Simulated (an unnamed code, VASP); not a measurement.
# Cross-check of SiO2 (Quartz) between VASP and the unnamed code, part 3 of 3

Aim: how closely do two programs agree when they are given the same cell, functional and k mesh? The cell is taken from a series of runs on this material, whose earlier steps may have relaxed, scaled, displaced or heated it; both programs get it as it stands.

VASP 6.6.1 and the unnamed code.

So far: The starting structure; the unnamed code: dielectric response, PBEsol; VASP: dielectric response, PBEsol; Differences.

### 5. The unnamed code: dielectric response, LDA

Level of this step: the unnamed code beside VASP: Kohn-Sham DFT, plane waves, LDA (unnamed code).

The response to a field tests empty states and converges slowly with the mesh.

The cell is taken from a series of runs on this material, whose earlier steps may have relaxed, scaled, displaced or heated it; both programs get it as it stands.

Input file input.yaml:

```yaml
crystal:
  lattice:
    - [4.9158, 0.0, 0.0]
    - [-2.4579, 4.2572076799, 0.0]
    - [0.0, 0.0, 5.4091]
  atoms:
    - { symbol: Si, position: [0.4697, 0.4697, 0.0] }
    - { symbol: Si, position: [0.0, 0.5303, 0.6666666667] }
    - { symbol: Si, position: [0.5303, 0.0, 0.3333333333] }
    - { symbol: O, position: [0.8538, 0.268, 0.4523333333] }
    - { symbol: O, position: [0.732, 0.5858, 0.7856666667] }
    - { symbol: O, position: [0.4142, 0.1462, 0.119] }
    - { symbol: O, position: [0.268, 0.8538, 0.5476666667] }
    - { symbol: O, position: [0.5858, 0.732, 0.2143333333] }
    - { symbol: O, position: [0.1462, 0.4142, 0.881] }
kpoints:
  mp_grid: { grid: [5, 5, 4] }
scf:
  occupations: { method: fixed }
hamiltonian:
  xc: lda
  pseudopotentials: { kind: paw }
dielectric: {}
```

Command:

```console
$ dft run input.yaml --threads 8 --pin off --max-ram 16384MiB --backend cpu --events-out ev --progress --plain --runs-dir out
```

Numbers of over 12 decimals in the logs are rounded to 6 here.

What it wrote:

```text
[...]
Crystal: 9 atoms, lattice volume = 113.199 Å³
Basis set: ecut = 420 eV, 2209 PW (Γ), exchange–correlation on 72×72×96 points (8 copies of the dense FFT grid, shifted against one another)
Bands: 33, of which v1, the nominal top of the filled ones, is band 24 counted from 1 (23 counted from 0)
Symmetry: 6 space group operations
k-points: 51 of 100 (irreducible under 1 space group operation, time reversal used)
[...]
0.29004    3.16832    0.14577
[...]
site 2:
[...]
site 3:
[...]
site 4:
[...]
site 5:
[...]
site 6:
[...]
site 7:
[...]
0.28139   -0.76224   -1.72755
    site 8:
        -2.27265    0.08158   -0.79651
         0.03000   -1.06313    0.06739
        -0.80081    0.13742   -1.72755
  Z* charge neutrality: 7.010e-6 e pre-enforcement
[...]
[key lines of the parts left out:]
SCF converged after 8 iterations
Free energy (F): -5168.150997 eV
Fermi energy:    2.183067 eV
```

The job ended after 17 s (8 threads of Arm Neoverse V1, shared host; peak memory 0.97 GiB).

### 6. VASP: dielectric response, LDA

The same cell, functional (in two slightly different forms) and mesh now go to VASP, with its own data sets.

Input file INCAR:

```
SYSTEM = SiO2
PREC = Accurate
ENCUT = 520
EDIFF = 1E-08
NELM = 120
ISMEAR = 0
SIGMA = 0.01
LREAL = .FALSE.
ALGO = Normal
GGA = PW92
NBANDS = 33
LORBIT = 11
LWAVE = .FALSE.
LCHARG = .FALSE.
ISIF = 2
LEPSILON = .TRUE.
LASPH = .TRUE.
GGA_COMPAT = .FALSE.
EFERMI = MIDGAP
KPAR = 2
```

Input file POSCAR:

```
SiO2
1.0
    4.9158000000      0.0000000000      0.0000000000
   -2.4579000000      4.2572076799      0.0000000000
    0.0000000000      0.0000000000      5.4091000000
Si O
3 6
Direct
    0.4697000000      0.4697000000      1.0000000000
    0.0000000000      0.5303000000      0.6666666667
    0.5303000000      0.0000000000      0.3333333333
    0.8538000000      0.2680000000      0.4523333333
    0.7320000000      0.5858000000      0.7856666667
    0.4142000000      0.1462000000      0.1190000000
    0.2680000000      0.8538000000      0.5476666667
    0.5858000000      0.7320000000      0.2143333333
    0.1462000000      0.4142000000      0.8810000000
```

Input file KPOINTS:

```
Automatic mesh
0
Gamma
5 5 4
0 0 0
```

Potentials, in the order of the species: Si and O (LDA family, release 64).

Command:

```console
$ mpirun -np 2 vasp_std
```

What it wrote:

```text
[banner, memory and clock lines left out]
running    2 mpi-ranks, on    1 nodes
[...]
[... a notice as in an earlier step ...]

 LDA part: xc-table for (Slater(with rela. corr.)+PW92), standard interpolation
 POSCAR, INCAR and KPOINTS ok, starting setup
[...]
entering main loop
       N       E                     dE             d eps       ncg     rms          rms(c)
DAV:   1     0.266399461885E+03    0.26640E+03   -0.25526E+04  1122   0.135E+03
DAV:   2    -0.701510021988E+02   -0.33655E+03   -0.32540E+03  1439   0.305E+02
DAV:   3    -0.878258395221E+02   -0.17675E+02   -0.17610E+02  1428   0.751E+01
DAV:   4    -0.880189346977E+02   -0.19310E+00   -0.19291E+00  1412   0.884E+00
[...]
DAV:  13    -0.779946838037E+02   -0.18627E-06   -0.23100E-06  1428   0.842E-03    0.218E-03
DAV:  14    -0.779946838619E+02   -0.58186E-07   -0.74425E-08  1396   0.164E-03    0.937E-04
DAV:  15    -0.779946838677E+02   -0.58280E-08   -0.19763E-08  1020   0.747E-04
   1 F= -.77994684E+02 E0= -.77994684E+02  d E =0.000000E+00
[...]
RMM:  12    -0.492007169601E+00    0.63989E-06    0.27749E-06  6079   0.703E-04    0.228E-05
RMM:  13    -0.492007294623E+00   -0.12502E-06    0.46222E-06  5957   0.697E-04    0.841E-06
 change of polarisation eV/A/(eV/A) component  2 :     0.000     0.919     0.000
 dielectric tensor                  component  2 :     0.000     2.469     0.000
 Linear response to external field, progress :
  Direction:   3
       N       E                     dE             d eps       ncg     rms          rms(c)
RMM:   1    -0.504541745471E+00   -0.50454E+00   -0.13229E+00  2288   0.294E+00
RMM:   2    -0.507421674678E+00   -0.28799E-02   -0.11223E-02  2192   0.488E-01    0.126E+00
RMM:   3    -0.484479444284E+00    0.22942E-01   -0.31264E-02  2265   0.833E-01    0.703E-01
RMM:   4    -0.490346934941E+00   -0.58675E-02   -0.10971E-02  2246   0.515E-01    0.225E-01
[...]
RMM:  11    -0.501946317789E+00    0.34876E-06    0.42446E-07  2296   0.720E-04    0.482E-05
RMM:  12    -0.501946449950E+00   -0.13216E-06    0.13483E-06  2167   0.690E-04    0.176E-05
RMM:  13    -0.501946482058E+00   -0.32108E-07   -0.64580E-07  2107   0.685E-04    0.520E-06
 change of polarisation eV/A/(eV/A) component  3 :    -0.001    -0.007     0.939
 dielectric tensor                  component  3 :    -0.002    -0.011     2.501
 Born effective charges drift removed
```

OUTCAR, selected parts (step 6):

```text
  Total        0.0224573      0.0224573      0.0095857     -0.0000000      0.0000000      0.0000000
  in kB        0.3178510      0.3178510      0.1356716     -0.0000000      0.0000000      0.0000000
  external PRESSURE =       0.2571246 kB  Pullay stress =       0.0000000 kB

 POSITION                                       TOTAL-FORCE (eV/Angst)
 -----------------------------------------------------------------------------------
      1.15448      1.99961      0.00000        -0.005395     -0.009345     -0.000000
     -1.30342      2.25760      3.60607        -0.005395      0.009345     -0.000000
      2.60685      0.00000      1.80303         0.010790      0.000000     -0.000000
      3.53839      1.14093      2.44672         0.054098     -0.005434     -0.023386
      2.15853      2.49387      4.24975        -0.022343      0.049567     -0.023386
      1.67678      0.62240      0.64368        -0.031755     -0.044133     -0.023386
     -0.78112      3.63480      2.96238        -0.031755      0.044133      0.023386
      1.08049      3.11628      1.15935         0.054098      0.005434      0.023386
     -0.29937      1.76334      4.76542        -0.022343     -0.049567      0.023386
 -----------------------------------------------------------------------------------
    total drift:                               -0.000003     -0.000005     -0.000000

 MACROSCOPIC STATIC DIELECTRIC TENSOR (including local field effects in DFT)
 ------------------------------------------------------
           2.469359     0.000000     0.000000
           0.000000     2.469359     0.000000
           0.000000    -0.000000     2.500932
 ------------------------------------------------------

[... 2 parts as in an earlier step ...]
```

### 7. Differences

What differs besides the data sets and the points named for the pairs above, as far as they apply: VASP's log shows a relativistic correction to its local exchange, the unnamed code's none. Total energies have different zeros and are not compared.

The two programs side by side:

```
quantity  unnamed  VASP  difference
   ε∞ xx    2.48  2.47     +0.48 %
   ε∞ yy    2.48  2.47     +0.48 %
   ε∞ zz    2.51  2.50     +0.50 %
```

### 8. Results

- difference in ε∞ zz (dielectric response, PBEsol): 0.49 %
- difference in ε∞ zz (dielectric response, LDA): 0.50 %

What this shows: The difference in ε∞ zz is 0.50 % (dielectric response, LDA), within the 5 % picked in this series as the mark of a large difference. Such differences can come from data sets, numerical settings and the points named under the comparisons, not from the functional's error against experiment.

[Lines on the potential files, build, host, timing and source positions are cut from VASP's logs without a mark.]

[Logs are printed without paths, hosts, clocks, repeated set-up lines and the standing remarks that a program may print on its own settings, such as how far it seeks lower states.]

[Hosts, paths, dates, database ids (printed as entryN), source tags and the programs' standing remarks are cut or masked in the printed files.]

[VASP runs that did not converge can be left out without a line of their own.]
